# The cell of WSi₂ from six relaxations

For tetragonal WSi₂, r2SCAN reproduces the lattice constant a to the third decimal and yet leaves c 0.027 Å short, so its ratio c/a strays furthest from the measured one. Meanwhile the crudest PBE run lands nearer to both measured lengths than the careful one, though not to their ratio.

## What was measured

"Axis-Dependent Conduction Polarity in WSi2 Single Crystals" (2023, doi:10.1021/acs.chemmater.3c00183) reports floating-zone crystals whose thermopower, over nearly the whole temperature range measured, is positive along [100] and negative along [001]. Only their structure is tested here. Single-crystal X-ray diffraction at 100 K gave a, c and the height z of silicon, the one free atomic coordinate in I4/mmm. The stated errors are refinement uncertainties. The paper's own PBE bands (VASP) were computed at a cell refined from powder data, so they do not test PBE's cell lengths.

## Plan

LDA usually makes solids too small and PBE too large, so the two should bracket the cell. PBEsol, built for solids, should fall between them at similar cost. D3(BJ) adds dispersion attraction to PBE and must shrink its cell. r2SCAN, which also uses the kinetic-energy density, is expected to cost several times more. A PBE run with an 8×8×8 mesh and a 300 eV cutoff shows what a quick answer is worth; the others use 16×16×16 and 600 eV. Relaxations with AM05 and RPBE were planned but did not finish in time. Formation energies, which need the elements at the same level, play no part here.

## Runs

All were made with VASP 6.6.1. The first LDA relaxation starts from lattice constants within 0.001 Å of the measured ones. `ISIF = 3` frees cell and atoms, and the dense mesh with `ISMEAR = 1` suits a metal.

Input:

```
=== INCAR ===
SYSTEM = Si2W
  PREC = Accurate
  ENCUT = 600
  EDIFF = 1E-6
  ISMEAR = 1
  SIGMA = 0.1
  LREAL = .FALSE.
  LASPH = .TRUE.
  NELM = 80
  ALGO = Normal
  ISIF = 3
  LWAVE = .FALSE.
  LCHARG = .FALSE.
  IBRION = 2
  NSW = 90
  EDIFFG = -0.01
=== KPOINTS ===
regular mesh
0
G
  16 16 16
  0 0 0
=== POSCAR ===
Si2W
1.0
   -1.6069000000      1.6069000000      3.9149500000
    1.6069000000     -1.6069000000      3.9149500000
    1.6069000000      1.6069000000     -3.9149500000
Si W
2 1
Direct
    0.3347000000      0.3347000000      0.0000000000
    0.6653000000      0.6653000000      0.0000000000
    0.0000000000      0.0000000000      0.0000000000
=== PAW datasets ===
Si W_sv (LDA set)
```

Run as:

```
mpirun -np 1 vasp_std > vasp.out
```

Printed output ([...] marks what is left out):

```
--- OSZICAR ---
   1 F= -.27342862E+02 E0= -.27342840E+02  d E =-.273429E+02
   2 F= -.27305704E+02 E0= -.27305664E+02  d E =0.371582E-01
   3 F= -.27356612E+02 E0= -.27356585E+02  d E =-.137499E-01
[...]
   6 F= -.27356741E+02 E0= -.27356732E+02  d E =-.126494E-03
   7 F= -.27356741E+02 E0= -.27356732E+02  d E =-.126387E-03
   8 F= -.27356747E+02 E0= -.27356741E+02  d E =-.641367E-05
--- OUTCAR ---
The static configuration has the point symmetry D_4h.
 Subroutine INISYM returns: Found 16 space group operations
 Found    349 irreducible k-points:
[...]
  in kB       -0.3179910     -0.3179910     -0.3233953      0.0000000      0.0000000      0.0000000
  external PRESSURE =      -0.3197924 kB  Pullay stress =       0.0000000 kB
[...]
 VOLUME and BASIS-vectors are now :
  energy-cutoff  :      600.00
  volume of cell :       39.57
      direct lattice vectors                 reciprocal lattice vectors
    -1.594555981  1.594555981  3.890435122     0.000000000  0.313566915  0.128520329
     1.594555981 -1.594555981  3.890435122     0.313566915  0.000000000  0.128520329
     1.594555981  1.594555981 -3.890435122     0.313566915  0.313566915  0.000000000
[...]
 POSITION                                       TOTAL-FORCE (eV/Angst)
      0.00000      0.00000      2.60351         0.000000      0.000000     -0.000641
      1.59456      1.59456      1.28692        -0.000000     -0.000000      0.000641
      0.00000      0.00000      0.00000        -0.000000     -0.000000      0.000000
[...]
  FREE ENERGIE OF THE ION-ELECTRON SYSTEM (eV)
  free  energy   TOTEN  =       -27.3567474377 eV
  energy  without entropy=      -27.3567280344  energy(sigma->0) =      -27.35674097
[...]
 reached required accuracy - stopping structural energy minimisation
[...]
```

Time: 14 min of wall time (14 min of CPU time) on 1 MPI rank of Intel Xeon Platinum 8488C (Sapphire Rapids), shared host; peak memory 0.39 GiB.

The lattice constants are twice the vector components: 1.594555981 gives a, 3.890435122 gives c. Dividing silicon's height, 2.60351 Å, by c gives z. The free energy and its zero-smearing limit differ by less than 0.01 meV, so smearing is harmless here.

Each relaxation is then repeated from its own result with tighter thresholds, because the plane-wave set stays fixed while the cell changes. This is the PBEsol repeat:

Input file:

```
=== INCAR ===
  PREC = Accurate
  ENCUT = 600
  EDIFF = 1E-7
  ISMEAR = 1
  SIGMA = 0.1
  LREAL = F
  LASPH = T
  NELM = 80
  ALGO = Normal
  ISIF = 3
  LWAVE = F
  LCHARG = F
  GGA = PS
  IBRION = 2
  NSW = 90
  EDIFFG = -0.005
=== KPOINTS ===
Automatic mesh
0
Gamma
  16 16 16
=== POSCAR ===
Si2W
1.0
   -1.6019802465      1.6019802465      3.9105373517
    1.6019802465     -1.6019802465      3.9105373517
    1.6019802465      1.6019802465     -3.9105373517
  Si              W
     2     1
Direct
     0.3344996566706695    0.3344996566706695    0.0000000000000000
     0.6655003433293306    0.6655003433293306    0.0000000000000000
     0.0000000000000000    0.0000000000000000    0.0000000000000000
=== PAW datasets ===
Si W_sv (PBE set)
[the cell comes from an earlier relaxation]
```

Command:

```
mpirun -np 1 vasp_std > vasp.out
```

Printed output ([...] marks what is left out):

```
--- OSZICAR ---
   1 F= -.26640076E+02 E0= -.26640083E+02  d E =-.266401E+02
   2 F= -.26640081E+02 E0= -.26640089E+02  d E =-.520962E-05
   3 F= -.26640082E+02 E0= -.26640089E+02  d E =-.604307E-05
--- OUTCAR ---
The static configuration has the point symmetry D_4h.
 Subroutine INISYM returns: Found 16 space group operations
 Found    349 irreducible k-points:
[...]
  in kB       -0.0170991     -0.0170991      0.2873866      0.0000000      0.0000000     -0.0000000
  external PRESSURE =       0.0843961 kB  Pullay stress =       0.0000000 kB
[...]
 VOLUME and BASIS-vectors are now :
  energy-cutoff  :      600.00
  volume of cell :       40.14
      direct lattice vectors                 reciprocal lattice vectors
    -1.602113792  1.602113792  3.909584975     0.000000000  0.312087695  0.127890813
     1.602113792 -1.602113792  3.909584975     0.312087695  0.000000000  0.127890813
     1.602113792  1.602113792 -3.909584975     0.312087695  0.312087695  0.000000000
[...]
 POSITION                                       TOTAL-FORCE (eV/Angst)
      0.00000      0.00000      2.61520        -0.000000     -0.000000     -0.002784
      0.00000      0.00000      5.20397         0.000000      0.000000      0.002784
      0.00000      0.00000     -0.00000        -0.000000     -0.000000     -0.000000
[...]
  FREE ENERGIE OF THE ION-ELECTRON SYSTEM (eV)
  free  energy   TOTEN  =       -26.6400817163 eV
  energy  without entropy=      -26.6401043833  energy(sigma->0) =      -26.64008927
[...]
 reached required accuracy - stopping structural energy minimisation
[...]
```

Time: 8.3 min of wall time (8.2 min of CPU time) on 1 MPI rank of Intel Xeon Platinum 8488C (Sapphire Rapids), shared host; peak memory 0.41 GiB.

The LDA repeat stops after one step with the cell unchanged:

The input, as changes against the previous one (- removed, + added):

```diff
-INCAR: GGA = PS
-POSCAR: -1.60198 1.60198 3.91054
-POSCAR: 1.60198 -1.60198 3.91054
-POSCAR: 1.60198 1.60198 -3.91054
+POSCAR: -1.59456 1.59456 3.89044
+POSCAR: 1.59456 -1.59456 3.89044
+POSCAR: 1.59456 1.59456 -3.89044
-POSCAR: 0.33450 0.33450 0.00000
-POSCAR: 0.66550 0.66550 0.00000
+POSCAR: 0.33460 0.33460 0.00000
+POSCAR: 0.66540 0.66540 1.00000
-PAW: Si W_sv (PBE set)
+PAW: Si W_sv (LDA set)
```

Run as:

```
mpirun -np 1 vasp_std > vasp.out
```

What it prints ([...] marks what is left out):

```
--- OSZICAR ---
N       E                     dE             d eps       ncg     rms          rms(c)
[...]
DAV:  13    -0.273566457240E+02    0.14912E-06   -0.46900E-07 12486   0.681E-03    0.695E-04
DAV:  14    -0.273566457238E+02    0.16917E-09   -0.12247E-08  6334   0.119E-03
   1 F= -.27356646E+02 E0= -.27356639E+02  d E =-.273566E+02
--- OUTCAR ---
The static configuration has the point symmetry D_4h.
 Subroutine INISYM returns: Found 16 space group operations
 Found    349 irreducible k-points:
[...]
  in kB       -0.4098574     -0.4098574     -0.3255045      0.0000000      0.0000000      0.0000000
  external PRESSURE =      -0.3817398 kB  Pullay stress =       0.0000000 kB
[...]
 VOLUME and BASIS-vectors are now :
  energy-cutoff  :      600.00
  volume of cell :       39.57
      direct lattice vectors                 reciprocal lattice vectors
    -1.594555981  1.594555981  3.890435122     0.000000000  0.313566915  0.128520329
     1.594555981 -1.594555981  3.890435122     0.313566915  0.000000000  0.128520329
     1.594555981  1.594555981 -3.890435122     0.313566915  0.313566915  0.000000000
[...]
 POSITION                                       TOTAL-FORCE (eV/Angst)
      0.00000      0.00000      2.60351         0.000000      0.000000     -0.000666
      0.00000      0.00000      5.17736         0.000000      0.000000      0.000666
      0.00000      0.00000      0.00000        -0.000000     -0.000000     -0.000000
[...]
  FREE ENERGIE OF THE ION-ELECTRON SYSTEM (eV)
  free  energy   TOTEN  =       -27.3566457238 eV
  energy  without entropy=      -27.3566262837  energy(sigma->0) =      -27.35663924
[...]
 reached required accuracy - stopping structural energy minimisation
[...]
```

It took 2.8 min of wall time (2.8 min of CPU time) on 1 MPI rank of Intel Xeon Platinum 8488C (Sapphire Rapids), shared host; peak memory 0.37 GiB.

Its pressure is −0.38 kB, against −0.32 kB before, too little to matter in so stiff a solid.

## Comparison

The table sets all six levels against the diffraction values.

| quantity | level | computed | measured | computed − measured | CPU time in min (processor) |
| --- | --- | --- | --- | --- | --- |
| lattice constant a (Å) | PBE, coarse k mesh, 300 eV | 3.225 | 3.2134 ± 0.0001 | +0.011 (+0.3 %) | – |
|  | LDA | 3.189 |  | −0.024 (−0.8 %) | – |
|  | PBE | 3.230 |  | +0.016 (+0.5 %) | – |
|  | PBE+D3(BJ) | 3.194 |  | −0.020 (−0.6 %) | – |
|  | PBEsol | 3.204 |  | −0.009 (−0.3 %) | – |
|  | r2SCAN | 3.213 |  | 0.000 | – |
| lattice constant c (Å) | PBE, coarse k mesh, 300 eV | 7.851 | 7.8303 ± 0.0004 | +0.020 (+0.3 %) | – |
|  | LDA | 7.781 |  | −0.049 (−0.6 %) | – |
|  | PBE | 7.868 |  | +0.038 (+0.5 %) | – |
|  | PBE+D3(BJ) | 7.799 |  | −0.031 (−0.4 %) | – |
|  | PBEsol | 7.819 |  | −0.011 (−0.1 %) | – |
|  | r2SCAN | 7.804 |  | −0.027 (−0.3 %) | – |
| Si height z (site 4e) | PBE, coarse k mesh, 300 eV | 0.3348 | 0.3347 ± 0.0002 | +0.0001 | 0.79 (Xeon 6975P) |
|  | LDA | 0.3346 |  | −0.0001 | 17 (Xeon 8488C) |
|  | PBE | 0.3345 |  | −0.0002 | 11 (Xeon 6975P) |
|  | PBE+D3(BJ) | 0.3340 |  | −0.0007 | 8.8 (Xeon 6975P) |
|  | PBEsol | 0.3345 |  | −0.0002 | 22 (Xeon 8488C) |
|  | r2SCAN | 0.3348 |  | +0.0001 | 61 (Xeon 6975P) |

On the shared Xeon 6975P, r2SCAN took between five and six times the CPU time of PBE with the same mesh and cutoff.

## Hits and misses

The computed nuclei are static, whereas the measured cell contains zero-point motion and a little thermal expansion. The paper's phonon heat capacity corresponds to a Debye temperature of roughly 600 K, so at 100 K zero-point motion dominates. A rough allowance is 0.1 to 0.2 % per axis. Removing it from experiment helps LDA, PBEsol and PBE+D3(BJ), but worsens PBE. The expected bracket survives: LDA is clearly short, PBE clearly long. r2SCAN's exact a becomes slightly long and its c less short. Uncorrected, r2SCAN has the smaller summed percentage error in the two lengths; with the allowance removed PBEsol has, but by a margin about as small as the allowance itself.

The shape is more telling. The measured c/a is 2.437; PBE gives 2.436, coarse PBE slightly less, LDA and PBEsol 2.440, PBE+D3(BJ) 2.442 and r2SCAN 2.428. Vibrations would have to lengthen c by 0.3 % and a not at all to excuse r2SCAN, which is implausible. The usual room-temperature c, recalled as 7.83 Å, speaks against a faulty measurement. Many vacancies are unlikely, since the refinement is consistent with full occupancy; elemental analysis gave WSi1.95, but with a relative error of 10 % it cannot settle the point. Missing spin–orbit coupling should disturb PBE's ratio too, and that ratio is good. The likeliest causes left are r2SCAN itself or its use with datasets made for PBE; these runs cannot separate the two.

Dispersion turns PBE's excess into a deficit of similar size, and the smaller of the two once vibrations are allowed for. It also gives the only clear miss in z, 0.0007 against an uncertainty of 0.0002. The W–Si bond along c shrinks from 2.632 to 2.605 Å, below the measured 2.62 Å. Perhaps the pairwise attraction is too strong in a metal that screens it.

Coarse PBE owes its closeness to luck. A low cutoff tends to contract a relaxed cell, which would offset part of PBE's excess, but the mesh and the tungsten dataset differ as well, so the shares are unknown.

## Kindred silicides

For α-MoSi₂, which has the same structure, the bracket between LDA and PBE should hold, and z will probably again be a weak test, since five of six levels agree with it to about its uncertainty here. r2SCAN's exact a should not be expected there, nor should the gain from coarse settings. Any silicide of this type needs both axes checked, because one good length can hide a wrong shape.

1 further measured value of the paper is not compared: no like quantity was computed, the conditions lie outside the computed range, the units could not be converted, or the value follows from others.
